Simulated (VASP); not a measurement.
# LiFeAs (P4/nmm) in VASP: single point with r2SCAN

Aim: the single point of LiFeAs with r2SCAN.

All numbers are computed with VASP 6.6.1; they aren't measurements. Logs are shortened: lines on timing, memory, paths and dates and some standing lists are left out, and cuts for length are marked.

## Step 1: The cell of the first run

It takes space group P4/nmm (No. 129, tetragonal). The conventional cell has a = 3.799 Å, b = 3.799 Å, c = 6.367 Å, α = 90.00°, β = 90.00°, γ = 90.00°. Within 3.2 Å of As (site symmetry 4mm) lie 4 Fe at 2.42 Å and 5 Li at 2.67 to 2.77 Å. Within 3.2 Å of Fe (site symmetry -4m2) lie 4 As at 2.42 Å and 4 Fe at 2.69 Å and 4 Li at 2.90 Å. Within 3.5 Å of Li (site symmetry 4mm) lie 5 As at 2.67 to 2.77 Å and 4 Fe at 2.90 Å and 4 Li at 3.33 Å.

## Step 2: Single point, r2SCAN

POSCAR

```
LiFeAs
1.0
    3.7987810000      0.0000000000      0.0000000000
    0.0000000000      3.7987810000      0.0000000000
    0.0000000000      0.0000000000      6.3670260000
As Fe Li
2 2 2
Direct
    0.2500000000      0.2500000000      0.2362600000
    0.7500000000      0.7500000000      0.7637400000
    0.7500000000      0.2500000000      0.0000000000
    0.2500000000      0.7500000000      0.0000000000
    0.2500000000      0.2500000000      0.6550000000
    0.7500000000      0.7500000000      0.3450000000
```

INCAR.step1

```
SYSTEM = LiFeAs
ALGO = Normal ; EDIFF = 1E-4
ENCUT = 520 ; GGA = PE
ISMEAR = 1 ; LASPH = .True.
LCHARG = .False. ; LREAL = .False.
LWAVE = .True. ; NBANDS = 25
NELM = 100 ; PREC = Accurate
SIGMA = 0.0914
```

INCAR.step2

```
SYSTEM = LiFeAs
ALGO = Normal ; EDIFF = 1E-7
ENCUT = 520 ; ISIF = 2
ISMEAR = 1 ; ISTART = 1
LASPH = .True. ; LCHARG = .False.
LMIXTAU = .True. ; LREAL = .False.
LWAVE = .False. ; METAGGA = R2SCAN
NBANDS = 25 ; NELM = 100
PREC = Accurate ; SIGMA = 0.0914
```

KPOINTS

```
k-points
0
Gamma
  9 9 6
  0 0 0
```

Potentials or basis: VASP PAW PBE potentials, release 64 (As, Fe, Li_sv).

Launch:

```sh
> cat potpaw_PBE.64/As/POTCAR potpaw_PBE.64/Fe/POTCAR potpaw_PBE.64/Li_sv/POTCAR > POTCAR
> cp INCAR.step1 INCAR
> mpirun -np 1 vasp_std > vasp.out
> cp INCAR.step2 INCAR
> mpirun -np 1 vasp_std > vasp.out
```

OUTCAR:

```text
SYSTEM = LiFeAs
   EDIFF = 1E-7
   ENCUT = 520
   ISIF = 2
   ISMEAR = 1
   ISTART = 1
   LASPH = .True.
   LREAL = .False.
   METAGGA = R2SCAN
   NELM = 100
   PREC = Accurate

 ion  position               nearest neighbor table
   1  0.250  0.250  0.236-   3 2.42   4 2.42   4 2.42   3 2.42   5 2.67
   2  0.750  0.750  0.764-   3 2.42   4 2.42   3 2.42   4 2.42   6 2.67
   3  0.750  0.250  0.000-   1 2.42   2 2.42   2 2.42   1 2.42   4 2.69   4 2.69   4 2.69   4 2.69

   4  0.250  0.750  0.000-   1 2.42   2 2.42   1 2.42   2 2.42   3 2.69   3 2.69   3 2.69   3 2.69

   5  0.250  0.250  0.655-   1 2.67
   6  0.750  0.750  0.345-   2 2.67

  LATTYP: Found a simple tetragonal cell.
 ALAT       =     3.7987810000
 C/A-ratio  =     1.6760708238

  Lattice vectors:

 A1 = (   3.7987810000,   0.0000000000,   0.0000000000)
 A2 = (   0.0000000000,   3.7987810000,   0.0000000000)
 A3 = (   0.0000000000,   0.0000000000,   6.3670260000)

Analysis of symmetry for initial positions (statically):
=====================================================================
 Subroutine PRICEL returns:
 Original cell was already a primitive cell.

 Routine SETGRP: Setting up the symmetry group for a
 simple tetragonal supercell.

 Subroutine GETGRP returns: Found 16 space group operations
 (whereof  4 operations were pure point group operations)
 out of a pool of 16 trial point group operations.

The static configuration has the point symmetry C_2h.
 The point group associated with its full space group is D_4h.

Analysis of symmetry for dynamics (positions and initial velocities):
=====================================================================
 Subroutine PRICEL returns:
 Original cell was already a primitive cell.

 Routine SETGRP: Setting up the symmetry group for a
 simple tetragonal supercell.

 Subroutine GETGRP returns: Found 16 space group operations
 (whereof  4 operations were pure point group operations)
 out of a pool of 16 trial point group operations.

The dynamic configuration has the point symmetry C_2h.
 The point group associated with its full space group is D_4h.

 Subroutine INISYM returns: Found 16 space group operations
 (whereof  4 operations are pure point group operations),
 and found     1 'primitive' translations

[... 94 lines left out ...]
   ISTART =      1    job   : 0-new  1-cont  2-samecut
   ICHARG =      0    charge: 1-file 2-atom 10-const
   ISPIN  =      1    spin polarized calculation?
   LNONCOLLINEAR =      F non collinear calculations
   LSORBIT =      F    spin-orbit coupling
   LASPH  =      T    aspherical Exc in radial PAW
   ENCUT  =  520.0 eV  38.22 Ry    6.18 a.u.   7.06  7.06 11.84*2*pi/ulx,y,z
   NELM   =    100;   NELMIN=  2; NELMDL=  0     # of ELM steps
   EDIFF  = 0.1E-06   stopping-criterion for ELM
   LREAL  =      F    real-space projection
   EDIFFG = 0.1E-05   stopping-criterion for IOM
   NSW    =      0    number of steps for IOM
   IBRION =     -1    ionic relax: 0-MD 1-quasi-New 2-CG
   NFREE  =      0    steps in history (QN), initial steepest desc. (CG)
   ISIF   =      2    stress and relaxation
   ISYM   =      2    0-nonsym 1-usesym 2-fastsym
   POTIM  = 0.5000    time-step for ionic-motion
   TEBEG  =    0.0;   TEEND  =   0.0 temperature during run
   PSTRESS=    0.0 pullay stress
   NELECT =      32.0000    total number of electrons
   NUPDOWN=      -1.0000    fix difference up-down
   EMIN   =  10.00;   EMAX   =-10.00  energy-range for DOS
   EFERMI =   0.00;   METHOD = LEGACY
   ISMEAR =     1;   SIGMA  =   0.09  broadening in eV -4-tet -1-fermi 0-gaus
   EFERMI_NEDOS =   21; number of points for ismear=-14 and -15
   IALGO  =     38    algorithm
   IMIX   =      4    mixing-type and parameters
     AMIX     =   0.40;   BMIX     =  1.00
     AMIX_MAG =   1.60;   BMIX_MAG =  1.00
  volume/ion in A,a.u.               =      15.31       103.34
  Fermi-wavevector in a.u.,A,eV,Ry     =   1.151816  2.176617 18.050579  1.326680
  Thomas-Fermi vector in A             =   2.288471
   LORBIT       =      0    0 simple, 1 ext, 2 COOP (PROOUT), +10 PAW based schemes
   METAGGA = R2SCAN    functional components
   LHFCALC =     F    Hartree Fock is set to
   AEXX    =    0.0000 exact exchange contribution
   IVDW    =     0    specifies the selected vdW correction
   LEPSILON=     F    determine dielectric tensor
   LRPA    =     F    only Hartree local field effects (RPA)
 non-spin polarized calculation
 Methfessel and Paxton  Order N= 1 SIGMA  =   0.09
  energy-cutoff  :      520.00
  volume of cell :       91.88
 maximum number of plane-waves:      2496
   NGX = 15   NGY = 15   NGZ = 23

 number of electron      32.0000003 magnetization

 Free energy of the ion-electron system (eV)
  ---------------------------------------------------
  ext. energy  EPLUGINS =         0.00000000
  ---------------------------------------------------
  free energy    TOTEN  =       -64.49672155 eV

  energy without entropy =      -64.49852893  energy(sigma->0) =      -64.49732401

 E-fermi :   4.3566     XC(G=0): -10.7197

 val. band max:        4.3472746448   @ k =   0.3333   0.3333   0.3333
 cond. band min:       4.3572161310   @ k =   0.4444   0.3333   0.3333
 fundamental gap:      0.0099414861
 Fermi energy:         4.3566288471

 k-point     1 :       0.0000    0.0000    0.0000
  band No.  band energies     occupation
      1     -43.7146      2.00000
      2     -43.7101      2.00000
      3      -8.4601      2.00000
      4      -7.1392      2.00000
      5      -1.3943      2.00000
      6       0.4700      2.00000
[... 661 lines left out ...]
     24      10.8430      0.00000
     25      11.2401      0.00000

 [... further k-points ...]
[... 5 lines left out ...]
  --------------------------------------------------------------------------------------
  -------------------------------------------------------------------------------------
  Total       -4.7645100     -4.7645100     -6.6226892     -0.0000000      0.0000000      0.0000000
  in kB      -83.0813779    -83.0813779   -115.4834687     -0.0000000      0.0000000      0.0000000
  external PRESSURE =     -93.8820748 kB  Pullay stress =       0.0000000 kB

 VOLUME and BASIS-vectors are now :
 -----------------------------------------------------------------------------
  energy-cutoff  :      520.00
  volume of cell :       91.88
      direct lattice vectors                 reciprocal lattice vectors
     3.798781000  0.000000000  0.000000000     0.263242340  0.000000000  0.000000000
     0.000000000  3.798781000  0.000000000     0.000000000  0.263242340  0.000000000
     0.000000000  0.000000000  6.367026000     0.000000000  0.000000000  0.157059198

 POSITION                                       TOTAL-FORCE (eV/Angst)
 -----------------------------------------------------------------------------------
      0.94970      0.94970      1.50427         0.000000     -0.000000     -1.869368
      2.84909      2.84909      4.86275        -0.000000     -0.000000      1.869368
      2.84909      0.94970      0.00000         0.000000      0.000000      0.000000
      0.94970      2.84909      0.00000        -0.000000      0.000000      0.000000
      0.94970      0.94970      4.17040         0.000000     -0.000000      0.170330
      2.84909      2.84909      2.19662        -0.000000     -0.000000     -0.170330
 -----------------------------------------------------------------------------------
    total drift:                                0.000000      0.000000     -0.000000

  FREE ENERGIE OF THE ION-ELECTRON SYSTEM (eV)
  ---------------------------------------------------
  free  energy   TOTEN  =       -64.4967215493 eV

  energy  without entropy=      -64.4985289300  energy(sigma->0) =      -64.49732401
```

OSZICAR.step1:

```text
N       E                     dE             d eps       ncg     rms          rms(c)
DAV:   1     0.211753755206E+03    0.21175E+03   -0.12989E+04  3000   0.132E+03
DAV:   2    -0.125117677924E+02   -0.22427E+03   -0.21009E+03  3000   0.327E+02
DAV:   3    -0.338001145519E+02   -0.21288E+02   -0.20420E+02  4765   0.926E+01
DAV:   4    -0.352975891556E+02   -0.14975E+01   -0.14745E+01  4990   0.238E+01
DAV:   5    -0.354379442960E+02   -0.14036E+00   -0.14030E+00  4631   0.479E+00    0.178E+01
DAV:   6    -0.452332062575E+02   -0.97953E+01   -0.64860E+01  4297   0.106E+02    0.359E+01
DAV:   7    -0.319024316460E+02    0.13331E+02   -0.29918E+01  3916   0.879E+01    0.283E+00
DAV:   8    -0.321400496127E+02   -0.23762E+00   -0.31480E+00  3355   0.774E+00    0.230E+00
DAV:   9    -0.320761431475E+02    0.63906E-01   -0.27180E-01  5243   0.517E+00    0.669E-01
DAV:  10    -0.320749497692E+02    0.11934E-02   -0.22569E-02  3910   0.752E-01    0.271E-01
DAV:  11    -0.320753744736E+02   -0.42470E-03   -0.27938E-03  4869   0.365E-01    0.131E-01
DAV:  12    -0.320753609986E+02    0.13475E-04   -0.42335E-04  3542   0.165E-01
   1 F= -.32075361E+02 E0= -.32075017E+02  d E =-.103261E-02
```

It took 14 min on 1 thread of Intel Xeon 8259CL, shared host; peak memory 0.3 GiB.

What came out:

```
Free energy            : -64.4967 eV
Largest force          : 1.869 eV/Å
Band gap on the k mesh : zero (band 16 reaches 4.62 eV, above the bottom of band 17 at 4.26 eV)
```

Forces in eV/Å, atoms in the order of the input:
```
As   0.000  0.000 -1.869
As   0.000  0.000  1.869
Fe   0.000  0.000  0.000
Fe   0.000  0.000  0.000
Li   0.000  0.000  0.170
Li   0.000  0.000 -0.170
```

Levels at points of the mesh, in eV from the Fermi level:
```
           k point  band 14  band 15  band 16  band 17  band 18  band 19
(0.00, 0.00, 0.00)     0.13     0.13     0.19     0.99     0.99     2.70
(0.00, 0.00, 0.50)    -0.50     0.19     0.26     0.26     0.99     1.87
```

Caveat: the cutoff is under 1.25 times the usual one of these potentials, so pressure, stress and relaxed cells hold a basis-set (Pulay) error; the PAW data sets were made with another functional, which shifts forces and pressure a little. Spin polarisation is off, so any magnetic state and its effect on volume and gap are missing.
